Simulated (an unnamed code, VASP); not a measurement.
## Cross-check of Cu2O (Cuprite) between VASP and the unnamed code

One calculation is typed for both programs; each brings its own data sets. How far apart do they land? The cell is taken from a series of runs on this material, whose earlier steps may have relaxed, scaled, displaced or heated it; both programs get it as it stands.

Calculated with the unnamed code; plane waves, with VASP 6.6.1 beside it; LDA.

### Step 1. Starting point

It takes space group Pn-3m (No. 224, cubic). The conventional cell has a = 4.246 Å, b = 4.246 Å, c = 4.246 Å, α = 90.00°, β = 90.00°, γ = 90.00°. Nearest to O lie 4 Cu at 1.84 Å. Nearest to Cu lie 2 O at 1.84 Å. Farther neighbours and most contacts between anions are not listed.

Structure file:

```cif
data_structure
_symmetry_space_group_name_H-M 'P 1'
_symmetry_Int_Tables_number 1
_cell_length_a 4.2465
_cell_length_b 4.2465
_cell_length_c 4.2465
_cell_angle_alpha 90.000
_cell_angle_beta 90.000
_cell_angle_gamma 90.000
_cell_volume 76.57
loop_
_atom_site_label
_atom_site_type_symbol
_atom_site_fract_x
_atom_site_fract_y
_atom_site_fract_z
_atom_site_occupancy
O1 O 0.00000 0.00000 0.00000 1
O2 O 0.50000 0.50000 0.50000 1
Cu3 Cu 0.25000 0.25000 0.25000 1
Cu4 Cu 0.25000 0.75000 0.75000 1
Cu5 Cu 0.75000 0.75000 0.25000 1
Cu6 Cu 0.75000 0.25000 0.75000 1
```

### Step 2. VASP: zone-centre phonons, LDA

Second derivatives magnify differences that forces hide, and they need a tight electronic threshold.

Lines of VASP's logs that name or quote its potential files are left out.

INCAR reads:

```
SYSTEM = Cu2O
PREC = Accurate
ENCUT = 600
EDIFF = 1E-08
NELM = 120
ISMEAR = 0
SIGMA = 0.01
LREAL = .FALSE.
ALGO = Normal
GGA = CA
NBANDS = 34
LASPH = .TRUE.
LORBIT = 11
LWAVE = .FALSE.
LCHARG = .FALSE.
ISIF = 2
IBRION = 8
LEPSILON = .TRUE.
GGA_COMPAT = .FALSE.
EFERMI = MIDGAP
KPAR = 2
```

POSCAR reads:

```
Cu2O
1.0
    4.2464784584      0.0000000000      0.0000000000
    0.0000000000      4.2464784584      0.0000000000
    0.0000000000      0.0000000000      4.2464784584
O Cu
2 4
Direct
    0.0000000000      0.0000000000      0.0000000000
    0.5000000000      0.5000000000      0.5000000000
    0.2500000000      0.2500000000      0.2500000000
    0.2500000000      0.7500000000      0.7500000000
    0.7500000000      0.7500000000      0.2500000000
    0.7500000000      0.2500000000      0.7500000000
```

KPOINTS reads:

```
Automatic mesh
0
Gamma
8 8 8
0 0 0
```

Potentials, in the order of the species: O and Cu (LDA family, release 64).

On the command line:

```bash
$ mpirun -np 2 vasp_std
```

Numbers of over 12 decimals in the logs are rounded to 6 here.

Log:

```text
[banner, memory and clock lines left out]
running    2 mpi-ranks, on    1 nodes
 distrk:  each k-point on    1 cores,    2 groups
 distr:  one band on    1 cores,    1 groups

 POSCAR found type information on POSCAR O Cu
 POSCAR found :  2 types and       6 ions
 LDA part: xc-table for (Slater(with rela. corr.)+CA(PZ))
 , standard interpolation
 POSCAR, INCAR and KPOINTS ok, starting setup
 FFT: planning ... GRIDC
 FFT: planning ... GRID_SOFT
 FFT: planning ... GRID
 WAVECAR not read
 entering main loop
       N       E                     dE             d eps       ncg     rms          rms(c)
DAV:   1     0.556835660091E+03    0.55684E+03   -0.27858E+04  2380   0.294E+03
DAV:   2     0.635998134177E+02   -0.49324E+03   -0.47867E+03  2384   0.507E+02
DAV:   3    -0.313211002203E+02   -0.94921E+02   -0.91271E+02  3296   0.245E+02
DAV:   4    -0.385766823127E+02   -0.72556E+01   -0.71332E+01  3614   0.738E+01
DAV:   5    -0.386668939442E+02   -0.90212E-01   -0.90085E-01  3414   0.107E+01    0.186E+01
DAV:   6    -0.360595433026E+02    0.26074E+01   -0.64729E+01  3174   0.157E+02    0.127E+01
DAV:   7    -0.324890358804E+02    0.35705E+01   -0.15794E+01  3080   0.101E+02    0.323E+00
DAV:   8    -0.325816062123E+02   -0.92570E-01   -0.20643E+00  3278   0.943E+00    0.157E+00
DAV:   9    -0.325406834823E+02    0.40923E-01   -0.10939E-01  3380   0.473E+00    0.743E-01
DAV:  10    -0.325323369125E+02    0.83466E-02   -0.51327E-02  3318   0.411E+00    0.274E-01
DAV:  11    -0.325309126049E+02    0.14243E-02   -0.77128E-03  3754   0.106E+00    0.604E-02
DAV:  12    -0.325308618412E+02    0.50764E-04   -0.80893E-04  3144   0.311E-01    0.244E-02
DAV:  13    -0.325308698130E+02   -0.79718E-05   -0.16716E-04  3158   0.195E-01    0.144E-02
DAV:  14    -0.325308663338E+02    0.34791E-05   -0.22636E-05  3156   0.107E-01    0.398E-03
DAV:  15    -0.325308661774E+02    0.15642E-06   -0.13853E-06  3686   0.157E-02    0.232E-03
DAV:  16    -0.325308661140E+02    0.63422E-07   -0.26341E-07  2968   0.436E-03    0.697E-04
DAV:  17    -0.325308661097E+02    0.42628E-08   -0.36046E-08  1944   0.171E-03
   1 F= -.32530866E+02 E0= -.32530866E+02  d E =0.000000E+00
 Linear response reoptimize wavefunctions to high precision
DAV:   1    -0.325308661101E+02   -0.31469E-09   -0.26237E-08  2650   0.111E-03
DAV:   2    -0.325308661103E+02   -0.21919E-09   -0.15182E-09  1338   0.444E-04
DAV:   3    -0.325308661102E+02    0.23647E-10   -0.26026E-10  1316   0.172E-04
 Linear response G [H, r] |phi>, progress :
  Direction:   1
       N       E                     dE             d eps       ncg     rms
RMM:   1    -0.156286883463E+03   -0.15629E+03   -0.47099E+02  3291   0.420E+02
RMM:   2    -0.153107540396E+03    0.31793E+01   -0.23216E+01  2961   0.862E+01
RMM:   3    -0.157905257301E+03   -0.47977E+01   -0.20562E+01  3674   0.325E+01
RMM:   4    -0.158475107745E+03   -0.56985E+00   -0.16661E+00  3632   0.675E+00
RMM:   5    -0.158516212826E+03   -0.41105E-01   -0.19052E-01  3790   0.198E+00
RMM:   6    -0.158521377904E+03   -0.51651E-02   -0.25953E-02  3898   0.576E-01
RMM:   7    -0.158522443601E+03   -0.10657E-02   -0.48435E-03  3917   0.195E-01
RMM:   8    -0.158522604960E+03   -0.16136E-03   -0.15035E-03  3975   0.745E-02
RMM:   9    -0.158522587001E+03    0.17959E-04   -0.47736E-04  3904   0.340E-02
RMM:  10    -0.158522645985E+03   -0.58984E-04   -0.91741E-04  3925   0.194E-02
RMM:  11    -0.158522600529E+03    0.45455E-04   -0.43542E-04  3642   0.145E-02
RMM:  12    -0.158522655754E+03   -0.55224E-04   -0.98364E-04  3267   0.131E-02
RMM:  13    -0.158522598629E+03    0.57125E-04   -0.41120E-04  2980   0.130E-02
RMM:  14    -0.158522630194E+03   -0.31565E-04   -0.72716E-04  2963   0.129E-02
RMM:  15    -0.158522611440E+03    0.18755E-04   -0.53927E-04  2929   0.130E-02
 Linear response G [H, r] |phi>, progress :
  Direction:   2
       N       E                     dE             d eps       ncg     rms
RMM:   1    -0.156615786343E+03   -0.15662E+03   -0.47159E+02  3391   0.420E+02
RMM:   2    -0.155686769481E+03    0.92902E+00   -0.22380E+01  2958   0.828E+01
RMM:   3    -0.160260309470E+03   -0.45735E+01   -0.20064E+01  3707   0.321E+01
RMM:   4    -0.160846358596E+03   -0.58605E+00   -0.15484E+00  3624   0.673E+00
RMM:   5    -0.160887363803E+03   -0.41005E-01   -0.18423E-01  3846   0.208E+00
RMM:   6    -0.160892367759E+03   -0.50040E-02   -0.25478E-02  3897   0.591E-01
RMM:   7    -0.160893421780E+03   -0.10540E-02   -0.42259E-03  3984   0.197E-01
RMM:   8    -0.160893556196E+03   -0.13442E-03   -0.73636E-04  4037   0.776E-02
RMM:   9    -0.160893592528E+03   -0.36333E-04   -0.20853E-04  3992   0.362E-02
RMM:  10    -0.160893599221E+03   -0.66924E-05   -0.95089E-05  3936   0.215E-02
RMM:  11    -0.160893601297E+03   -0.20759E-05   -0.79870E-05  3808   0.152E-02
RMM:  12    -0.160893601425E+03   -0.12843E-06   -0.75026E-05  3430   0.140E-02
RMM:  13    -0.160893601479E+03   -0.54205E-07   -0.74492E-05  3130   0.133E-02
[...]
RMM:   4    -0.222831348473E+01   -0.75413E-01    0.99629E-02  3453   0.159E+00
RMM:   5    -0.224056605699E+01   -0.12253E-01    0.14126E-02  3646   0.737E-01
RMM:   6    -0.224354120805E+01   -0.29752E-02    0.21962E-04  3695   0.294E-01
RMM:   7    -0.224400827832E+01   -0.46707E-03   -0.44486E-04  3641   0.109E-01
[...]
RMM:   6    -0.179471305974E+01   -0.23417E-02   -0.51613E-04  6921   0.497E-01    0.369E-02
RMM:   7    -0.179631262351E+01   -0.15996E-02   -0.43395E-04  6987   0.249E-01    0.113E-02
RMM:   8    -0.179687082076E+01   -0.55820E-03   -0.35326E-04  8123   0.111E-01    0.745E-03
RMM:   9    -0.179690350218E+01   -0.32681E-04   -0.34307E-05  8147   0.286E-02    0.237E-03
RMM:  10    -0.179681899971E+01    0.84502E-04   -0.31781E-06  8227   0.995E-03    0.108E-03
RMM:  11    -0.179682780009E+01   -0.88004E-05   -0.63895E-07  8370   0.306E-03    0.411E-04
RMM:  12    -0.179682617901E+01    0.16211E-05   -0.43452E-07  7531   0.147E-03    0.851E-05
RMM:  13    -0.179683162245E+01   -0.54434E-05   -0.41790E-07  8523   0.946E-04    0.510E-05
RMM:  14    -0.179683100995E+01    0.61250E-06   -0.39792E-07  6806   0.792E-04    0.214E-05
RMM:  15    -0.179683044979E+01    0.56016E-06   -0.39990E-07  5492   0.752E-04    0.746E-06
 change of polarisation eV/A/(eV/A) component  2 :    -0.377     3.490    -0.274
 dielectric tensor                  component  2 :    -0.891     9.247    -0.647
 Linear response to external field, progress :
  Direction:   3
       N       E                     dE             d eps       ncg     rms          rms(c)
RMM:   1    -0.764870609027E+00   -0.76487E+00   -0.36428E+00  5623   0.362E+01
RMM:   2    -0.160340753364E+01   -0.83854E+00    0.16130E+00  6267   0.742E+00    0.148E+00
RMM:   3    -0.171347829160E+01   -0.11007E+00    0.44743E-01  6394   0.386E+00    0.834E-01
RMM:   4    -0.178727133329E+01   -0.73793E-01   -0.24630E-02  7255   0.235E+00    0.989E-02
RMM:   5    -0.179235169260E+01   -0.50804E-02    0.50224E-03  7215   0.102E+00    0.666E-02
RMM:   6    -0.179471625503E+01   -0.23646E-02   -0.49409E-04  6922   0.497E-01    0.367E-02
RMM:   7    -0.179632230400E+01   -0.16060E-02   -0.42907E-04  6992   0.248E-01    0.112E-02
RMM:   8    -0.179687085544E+01   -0.54855E-03   -0.35688E-04  8118   0.111E-01    0.746E-03
RMM:   9    -0.179689963487E+01   -0.28779E-04   -0.34346E-05  8145   0.287E-02    0.232E-03
RMM:  10    -0.179681848096E+01    0.81154E-04   -0.31825E-06  8199   0.993E-03    0.110E-03
RMM:  11    -0.179682624382E+01   -0.77629E-05   -0.70326E-07  8378   0.307E-03    0.429E-04
RMM:  12    -0.179682415834E+01    0.20855E-05   -0.52837E-07  7491   0.150E-03    0.862E-05
RMM:  13    -0.179682962625E+01   -0.54679E-05   -0.48124E-07  8528   0.951E-04    0.522E-05
RMM:  14    -0.179682906478E+01    0.56147E-06   -0.47586E-07  6905   0.804E-04    0.210E-05
RMM:  15    -0.179682850645E+01    0.55833E-06   -0.47367E-07  5427   0.756E-04    0.776E-06
 change of polarisation eV/A/(eV/A) component  3 :    -0.290    -0.361     3.490
 dielectric tensor                  component  3 :    -0.685    -0.853     9.247
 Linear response DOF=           2
 Linear response progress:
  Degree of freedom:   1/  2
       N       E                     dE             d eps       ncg     rms          rms(c)
RMM:   1    -0.374264411081E+00   -0.37426E+00    0.37436E-01 15145   0.500E+00
RMM:   2    -0.357398667615E+00    0.16866E-01   -0.23621E-02  8190   0.189E+00    0.142E-01
RMM:   3    -0.359483847027E+00   -0.20852E-02   -0.92823E-03 10169   0.619E-01    0.735E-02
RMM:   4    -0.359982030352E+00   -0.49818E-03   -0.10343E-03  8925   0.347E-01    0.813E-02
RMM:   5    -0.360658051875E+00   -0.67602E-03   -0.37646E-04  8948   0.200E-01    0.156E-02
RMM:   6    -0.360649540697E+00    0.85112E-05   -0.17248E-04 11402   0.654E-02    0.786E-03
RMM:   7    -0.360611235409E+00    0.38305E-04   -0.56720E-06 10509   0.159E-02    0.589E-03
RMM:   8    -0.360613684763E+00   -0.24494E-05   -0.15311E-06 11513   0.783E-03    0.996E-04
RMM:   9    -0.360609494248E+00    0.41905E-05   -0.31433E-07 10691   0.256E-03    0.431E-04
RMM:  10    -0.360605025730E+00    0.44685E-05   -0.65835E-08 11475   0.174E-03    0.167E-04
RMM:  11    -0.360604782398E+00    0.24333E-06   -0.80327E-08 10154   0.722E-04    0.130E-04
RMM:  12    -0.360605851763E+00   -0.10694E-05   -0.39223E-08 11908   0.630E-04    0.412E-05
RMM:  13    -0.360605782335E+00    0.69428E-07   -0.20244E-08 10703   0.413E-04    0.202E-05
RMM:  14    -0.360605661217E+00    0.12112E-06   -0.10414E-08 12432   0.387E-04    0.271E-06
RMM:  15    -0.360605617564E+00    0.43653E-07   -0.46086E-08 12718   0.362E-04    0.105E-06
RMM:  16    -0.360605623123E+00   -0.55594E-08   -0.47624E-08 12518   0.355E-04    0.373E-07
 first order change of Fermi-energy   0.15102E-03
 force on displaced ion       1 direction 1 : -17.311   0.000  -0.000
 Born effective charge ion    1 direction 1 :  -1.661   0.000   0.000
 Linear response progress:
  Degree of freedom:   2/  2
       N       E                     dE             d eps       ncg     rms          rms(c)
RMM:   1    -0.248925131283E+00   -0.24893E+00   -0.31333E-01 15510   0.702E+00
RMM:   2    -0.243825568472E+00    0.50996E-02   -0.12837E-02 12852   0.136E+00    0.153E-01
RMM:   3    -0.244300988958E+00   -0.47542E-03   -0.35460E-03 15324   0.385E-01    0.975E-02
RMM:   4    -0.244549634606E+00   -0.24865E-03   -0.35641E-04 15258   0.135E-01    0.122E-02
RMM:   5    -0.244530120967E+00    0.19514E-04   -0.18762E-05 15743   0.293E-02    0.635E-03
RMM:   6    -0.244534658507E+00   -0.45375E-05   -0.58727E-07 13598   0.106E-02    0.361E-03
RMM:   7    -0.244535406552E+00   -0.74805E-06   -0.11272E-06 13377   0.105E-02    0.191E-03
RMM:   8    -0.244534259722E+00    0.11468E-05   -0.64078E-07 13687   0.573E-03    0.388E-04
RMM:   9    -0.244530987182E+00    0.32725E-05    0.59152E-07 16395   0.217E-03    0.224E-04
RMM:  10    -0.244529773309E+00    0.12139E-05    0.10241E-07 16145   0.648E-04    0.137E-04
RMM:  11    -0.244529656956E+00    0.11635E-06    0.11637E-07 15353   0.429E-04    0.776E-05
RMM:  12    -0.244529631447E+00    0.25508E-07   -0.92087E-08 14795   0.322E-04    0.529E-05
RMM:  13    -0.244529539989E+00    0.91459E-07   -0.65988E-10 17261   0.271E-04    0.192E-05
RMM:  14    -0.244529469288E+00    0.70700E-07    0.31989E-08 17889   0.257E-04    0.107E-05
RMM:  15    -0.244529511945E+00   -0.42657E-07   -0.56604E-08 17581   0.226E-04    0.190E-06
RMM:  16    -0.244529513660E+00   -0.17150E-08    0.29347E-09 18971   0.215E-04    0.155E-06
 first order change of Fermi-energy   0.81789E-04
 force on displaced ion       3 direction 1 :  -9.306  -7.678  -7.678
 Born effective charge ion    3 direction 1 :   0.828   0.381   0.381
 Born effective charges drift removed
 Linear response finished
```

Hardware: 2 MPI ranks of Intel Xeon Platinum 8375C at 2.90GHz (Ice Lake), shared host.

[end of part 1 of 3]

[Lines on the potential files, build, host, timing and source positions are cut from VASP's logs without a mark.]

[Logs are printed without paths, hosts, clocks, repeated set-up lines and the standing remarks that a program may print on its own settings, such as how far it seeks lower states.]

[Hosts, paths, dates, database ids (printed as entryN), source tags and the programs' standing remarks are cut or masked in the printed files.]

[VASP runs that did not converge can be left out without a line of their own.]
